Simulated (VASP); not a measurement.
# Cd3Pt7 in VASP: work function with PBE

Aim: the work function of Cd3Pt7 with PBE.

All numbers are computed with VASP 6.6.1; they aren't measurements. Logs are shortened: lines on timing, memory, paths and dates and some standing lists are left out, and cuts for length are marked.

**1. The cell of the first run**

The cell holds a slab with vacuum, 10 atoms: a = 4.011 Å, b = 4.011 Å, c = 23.021 Å, α = 90.00°, β = 90.00°, γ = 90.00°.

**2. Work function, PBE (the (1 0 0) slab of CdPt3, cut from the database cell, not relaxed)**

Contents of INCAR:

```
SYSTEM = Cd3Pt7
PREC     = Accurate       ! precision mode
ENCUT    = 520            ! plane-wave cutoff, eV
EDIFF    = 1E-6           ! SCF threshold, eV
ISMEAR   = 0              ! smearing method
SIGMA    = 0.05           ! smearing width, eV
LREAL    = .False.        ! projectors in reciprocal space
LASPH    = .True.         ! aspherical terms in the spheres
NELM     = 100            ! most SCF steps
ALGO     = Normal         ! electronic algorithm
ISIF     = 2              ! what is computed and relaxed
LWAVE    = .False.        ! write WAVECAR
LCHARG   = .True.         ! write CHGCAR
LDIPOL   = .True.       
IDIPOL   = 3            
DIPOL    = 0.5 0.5 0.500
GGA      = PE             ! functional
LELF     = .True.         ! ELF
LVHAR    = .True.       
LVACPOTAV= .True.
```

Contents of KPOINTS:

```
regular mesh
0
Gamma
  7 7 1
  0 0 0
```

Contents of POSCAR:

```
Cd3Pt7
1.0
    4.0107275700      0.0000000000      0.0000000000
    0.0000000000      4.0107275700      0.0000000000
    0.0000000000      0.0000000000     23.0214551400
Cd Pt
3 7
Direct
    0.0000000000      0.0000000000      0.3257830556
    0.0000000000      0.0000000000      0.5000000000
    0.0000000000      0.0000000000      0.6742169444
    0.5000000000      0.5000000000      0.3257830556
    0.0000000000      0.5000000000      0.4128915278
    0.5000000000      0.0000000000      0.4128915278
    0.5000000000      0.5000000000      0.5000000000
    0.0000000000      0.5000000000      0.5871084722
    0.5000000000      0.0000000000      0.5871084722
    0.5000000000      0.5000000000      0.6742169444
```

Potentials or basis: VASP PAW PBE potentials, release 64 (Cd, Pt).

Launch:

```console
$ cat potpaw_PBE.64/Cd/POTCAR potpaw_PBE.64/Pt/POTCAR > POTCAR
$ mpirun -np 1 vasp_std > vasp.out
```

OUTCAR:

```text
SYSTEM = Cd3Pt7
   PREC = Accurate
   ENCUT = 520
   EDIFF = 1E-6
   ISMEAR = 0
   LREAL = .False.
   LASPH = .True.
   NELM = 100
   ISIF = 2
   GGA = PE

 ion  position               nearest neighbor table
   1  0.000  0.000  0.326-   4 2.84   4 2.84   4 2.84   4 2.84   5 2.84   6 2.84   6 2.84   5 2.84

   2  0.000  0.000  0.500-   7 2.84   7 2.84   7 2.84   7 2.84   9 2.84   5 2.84   6 2.84   8 2.84
                             6 2.84   5 2.84   9 2.84   8 2.84
   3  0.000  0.000  0.674-  10 2.84  10 2.84  10 2.84  10 2.84   9 2.84   9 2.84   8 2.84   8 2.84

   4  0.500  0.500  0.326-   1 2.84   1 2.84   1 2.84   1 2.84   6 2.84   6 2.84   5 2.84   5 2.84

   5  0.000  0.500  0.413-   6 2.84   6 2.84   6 2.84   6 2.84   7 2.84   1 2.84   2 2.84   2 2.84
                             4 2.84   4 2.84   7 2.84   1 2.84
   6  0.500  0.000  0.413-   5 2.84   5 2.84   5 2.84   5 2.84   7 2.84   4 2.84   2 2.84   7 2.84
                             1 2.84   2 2.84   4 2.84   1 2.84
   7  0.500  0.500  0.500-   2 2.84   2 2.84   2 2.84   2 2.84   9 2.84   5 2.84   6 2.84   9 2.84
                             6 2.84   5 2.84   8 2.84   8 2.84
   8  0.000  0.500  0.587-   9 2.84   9 2.84   9 2.84   9 2.84  10 2.84   2 2.84   3 2.84   3 2.84
                             7 2.84   7 2.84  10 2.84   2 2.84
   9  0.500  0.000  0.587-   8 2.84   8 2.84   8 2.84   8 2.84  10 2.84   7 2.84   3 2.84  10 2.84
                             2 2.84   3 2.84   7 2.84   2 2.84
  10  0.500  0.500  0.674-   3 2.84   3 2.84   3 2.84   3 2.84   9 2.84   9 2.84   8 2.84   8 2.84

  LATTYP: Found a simple tetragonal cell.
 ALAT       =     4.0107275700
 C/A-ratio  =     5.7399698030

  Lattice vectors:

 A1 = (   4.0107275700,   0.0000000000,   0.0000000000)
 A2 = (   0.0000000000,   4.0107275700,   0.0000000000)
 A3 = (   0.0000000000,   0.0000000000,  23.0214551400)

Analysis of symmetry for initial positions (statically):
=====================================================================
 Subroutine PRICEL returns:
 Original cell was already a primitive cell.

 Routine SETGRP: Setting up the symmetry group for a
 simple tetragonal supercell.

 Subroutine GETGRP returns: Found 16 space group operations
 (whereof 16 operations were pure point group operations)
 out of a pool of 16 trial point group operations.

The static configuration has the point symmetry D_4h.

Analysis of symmetry for dynamics (positions and initial velocities):
=====================================================================
 Subroutine PRICEL returns:
 Original cell was already a primitive cell.

 Routine SETGRP: Setting up the symmetry group for a
 simple tetragonal supercell.

 Subroutine GETGRP returns: Found 16 space group operations
 (whereof 16 operations were pure point group operations)
 out of a pool of 16 trial point group operations.

The dynamic configuration has the point symmetry D_4h.

 Subroutine INISYM returns: Found 16 space group operations
 (whereof 16 operations are pure point group operations),
 and found     1 'primitive' translations

----------------------------------------------------------------------------------------

                                     Primitive cell

  volume of cell :     370.3216

  direct lattice vectors                    reciprocal lattice vectors
     4.010727570  0.000000000  0.000000000     0.249331320  0.000000000  0.000000000
     0.000000000  4.010727570  0.000000000     0.000000000  0.249331320  0.000000000
     0.000000000  0.000000000 23.021455140     0.000000000  0.000000000  0.043437741

  length of vectors
     4.010727570  4.010727570 23.021455140     0.249331320  0.249331320  0.043437741

  position of ions in fractional coordinates (direct lattice)
     0.000000000  0.000000000  0.325783056
     0.000000000  0.000000000  0.500000000
     0.000000000  0.000000000  0.674216944
     0.500000000  0.500000000  0.325783056
     0.000000000  0.500000000  0.412891528
     0.500000000  0.000000000  0.412891528
     0.500000000  0.500000000  0.500000000
     0.000000000  0.500000000  0.587108472
     0.500000000  0.000000000  0.587108472
     0.500000000  0.500000000  0.674216944

  ion indices of the primitive-cell ions
   primitive index   ion index
                 1           1
                 2           2
                 3           3
                 4           4
                 5           5
                 6           6
                 7           7
                 8           8
                 9           9
                10          10

----------------------------------------------------------------------------------------

 KPOINTS: regular mesh

Automatic generation of k-mesh.
 Grid dimensions read from file:
 generate k-points for:    7    7    1

 Generating k-lattice:

  Cartesian coordinates                     Fractional coordinates (reciprocal lattice)
     0.035618760  0.000000000  0.000000000     0.142857143  0.000000000  0.000000000
     0.000000000  0.035618760  0.000000000     0.000000000  0.142857143  0.000000000
     0.000000000  0.000000000  0.043437741     0.000000000  0.000000000  1.000000000

  Length of vectors
     0.035618760  0.035618760  0.043437741

  Shift w.r.t. Gamma in fractional coordinates (k-lattice)
     0.000000000  0.000000000  0.000000000

 Subroutine IBZKPT returns following result:
 ===========================================

 Found     10 irreducible k-points:

 Following reciprocal coordinates:
            Coordinates               Weight
  0.000000  0.000000  0.000000      1.000000
  0.142857  0.000000  0.000000      4.000000
  0.285714  0.000000  0.000000      4.000000
  0.428571  0.000000  0.000000      4.000000
  0.142857  0.142857  0.000000      4.000000
  0.285714  0.142857  0.000000      8.000000
  0.428571  0.142857  0.000000      8.000000
  0.285714  0.285714  0.000000      4.000000
  0.428571  0.285714  0.000000      8.000000
  0.428571  0.428571  0.000000      4.000000
   k-points           NKPTS =     10   k-points in BZ     NKDIM =     10   number of bands    NBANDS=     63
   number of dos      NEDOS =    301   number of ions     NIONS =     10
   total plane-waves  NPLWV = 162000
   dimension x,y,z NGX =    30 NGY =   30 NGZ =  180
   dimension x,y,z NGXF=    60 NGYF=   60 NGZF=  360
   ions per type =               3   7
   NGX,Y,Z   is equivalent  to a cutoff of  12.44, 12.44, 13.00 a.u.
   NGXF,Y,Z  is equivalent  to a cutoff of  24.87, 24.87, 26.00 a.u.
 SYSTEM =  Cd3Pt7
   PREC   = accura    normal or accurate (medium, high low for compatibility)
   ISTART =      0    job   : 0-new  1-cont  2-samecut
   ICHARG =      2    charge: 1-file 2-atom 10-const
   ISPIN  =      1    spin polarized calculation?
   LNONCOLLINEAR =      F non collinear calculations
   LSORBIT =      F    spin-orbit coupling
   LASPH  =      T    aspherical Exc in radial PAW
   ENCUT  =  520.0 eV  38.22 Ry    6.18 a.u.   7.46  7.46 42.80*2*pi/ulx,y,z
   NELM   =    100;   NELMIN=  2; NELMDL= -5     # of ELM steps
   EDIFF  = 0.1E-05   stopping-criterion for ELM
   LREAL  =      F    real-space projection
   EDIFFG = 0.1E-04   stopping-criterion for IOM
   NSW    =      0    number of steps for IOM
   IBRION =     -1    ionic relax: 0-MD 1-quasi-New 2-CG
   NFREE  =      0    steps in history (QN), initial steepest desc. (CG)
   ISIF   =      2    stress and relaxation
   ISYM   =      2    0-nonsym 1-usesym 2-fastsym
   POTIM  = 0.5000    time-step for ionic-motion
   TEBEG  =    0.0;   TEEND  =   0.0 temperature during run
   PSTRESS=    0.0 pullay stress
   NELECT =     106.0000    total number of electrons
   NUPDOWN=      -1.0000    fix difference up-down
   EMIN   =  10.00;   EMAX   =-10.00  energy-range for DOS
   EFERMI =   0.00;   METHOD = LEGACY
   ISMEAR =     0;   SIGMA  =   0.05  broadening in eV -4-tet -1-fermi 0-gaus
   EFERMI_NEDOS =   21; number of points for ismear=-14 and -15
   IALGO  =     38    algorithm
   IMIX   =      4    mixing-type and parameters
     AMIX     =   0.40;   BMIX     =  1.00
     AMIX_MAG =   1.60;   BMIX_MAG =  1.00
  volume/ion in A,a.u.               =      37.03       249.91
  Fermi-wavevector in a.u.,A,eV,Ry     =   1.078906  2.038837 15.837711  1.164039
  Thomas-Fermi vector in A             =   2.214857
   LORBIT       =      0    0 simple, 1 ext, 2 COOP (PROOUT), +10 PAW based schemes
   GGA     = PE    functional components
   LHFCALC =     F    Hartree Fock is set to
   AEXX    =    0.0000 exact exchange contribution
   IVDW    =     0    specifies the selected vdW correction
   LEPSILON=     F    determine dielectric tensor
   LRPA    =     F    only Hartree local field effects (RPA)
 non-spin polarized calculation
 Gauss-broadening in eV      SIGMA  =   0.05
  energy-cutoff  :      520.00
  volume of cell :      370.32
 maximum number of plane-waves:     10023
 NGX is ok and might be reduce to    30
   NGX = 15   NGY = 15   NGZ = 85

 number of electron     106.0000006 magnetization

 dipolmoment           0.000000      0.000000     -0.000000 electrons x Angstroem

 Free energy of the ion-electron system (eV)
  ---------------------------------------------------
  ext. energy  EPLUGINS =         0.00000000
  ---------------------------------------------------
  free energy    TOTEN  =       -44.38273838 eV

  energy without entropy =      -44.36894005  energy(sigma->0) =      -44.37583921

 E-fermi :   0.7975     XC(G=0):  -6.4654

 val. band max:        0.7678266816   @ k =   0.4286   0.2857   0.0000
 cond. band min:       0.8211312715   @ k =   0.1429   0.1429   0.0000
 fundamental gap:      0.0533045899
 Fermi energy:         0.7975188680

 k-point     1 :       0.0000    0.0000    0.0000
  band No.  band energies     occupation
      1      -8.3123      2.00000
      2      -7.8572      2.00000
      3      -7.8516      2.00000
      4      -7.6869      2.00000
      5      -7.6319      2.00000
      6      -7.6319      2.00000
[... 649 lines left out ...]
     62       3.5876      0.00000
     63       4.2735      0.00000

------------------------ aborting loop because EDIFF is reached ----------------------------------------

  FORCE on cell =-STRESS in cart. coord.  units (eV):
  Direction    XX          YY          ZZ          XY          YZ          ZX
  --------------------------------------------------------------------------------------
  -------------------------------------------------------------------------------------
  Total       -0.8356404     -0.8356404      2.2998744      0.0000000      0.0000000      0.0000000
  in kB       -3.6153547     -3.6153547      9.9502869      0.0000000      0.0000000      0.0000000
  external PRESSURE =       0.9065258 kB  Pullay stress =       0.0000000 kB

 VOLUME and BASIS-vectors are now :
 -----------------------------------------------------------------------------
  energy-cutoff  :      520.00
  volume of cell :      370.32
      direct lattice vectors                 reciprocal lattice vectors
     4.010727570  0.000000000  0.000000000     0.249331320  0.000000000  0.000000000
     0.000000000  4.010727570  0.000000000     0.000000000  0.249331320  0.000000000
     0.000000000  0.000000000 23.021455140     0.000000000  0.000000000  0.043437741

 POSITION                                       TOTAL-FORCE (eV/Angst)
 -----------------------------------------------------------------------------------
      0.00000      0.00000      7.50000        -0.000000     -0.000000     -1.067961
      0.00000      0.00000     11.51073        -0.000000      0.000000      0.000000
      0.00000      0.00000     15.52146        -0.000000     -0.000000      1.067961
      2.00536      2.00536      7.50000        -0.000000     -0.000000      0.770331
      0.00000      2.00536      9.50536        -0.000000     -0.000000      0.000176
      2.00536      0.00000      9.50536         0.000000      0.000000      0.000176
      2.00536      2.00536     11.51073        -0.000000      0.000000      0.000000
      0.00000      2.00536     13.51609        -0.000000      0.000000     -0.000176
      2.00536      0.00000     13.51609        -0.000000      0.000000     -0.000176
      2.00536      2.00536     15.52146         0.000000      0.000000     -0.770331
 -----------------------------------------------------------------------------------
    total drift:                                0.000000      0.000000      0.000000

  FREE ENERGIE OF THE ION-ELECTRON SYSTEM (eV)
  ---------------------------------------------------
  free  energy   TOTEN  =       -44.3827383757 eV

  energy  without entropy=      -44.3689400466  energy(sigma->0) =      -44.37583921

 vacuum level on the upper side and lower side of the slab         5.687         5.687
```

Wall time 3.3 min (1 thread of Intel Xeon 6975P-C (Granite Rapids), shared host); peak memory 0.51 GiB.

Results:

| Quantity | Value |
| --- | --- |
| Free energy | -44.3827 eV |
| Largest force | 1.068 eV/Å |
| Band gap on the k mesh | none (metal or under the smearing width) |
| Work function of the upper face | 4.89 eV |
| Work function of the lower face | 4.89 eV |

Forces on the atoms (eV/Å):
```
Cd   0.000  0.000 -1.068
Cd   0.000  0.000  0.000
Cd   0.000  0.000  1.068
Pt   0.000  0.000  0.770
Pt   0.000  0.000  0.000
Pt   0.000  0.000  0.000
Pt   0.000  0.000  0.000
Pt   0.000  0.000  0.000
Pt   0.000  0.000  0.000
Pt   0.000  0.000 -0.770
```
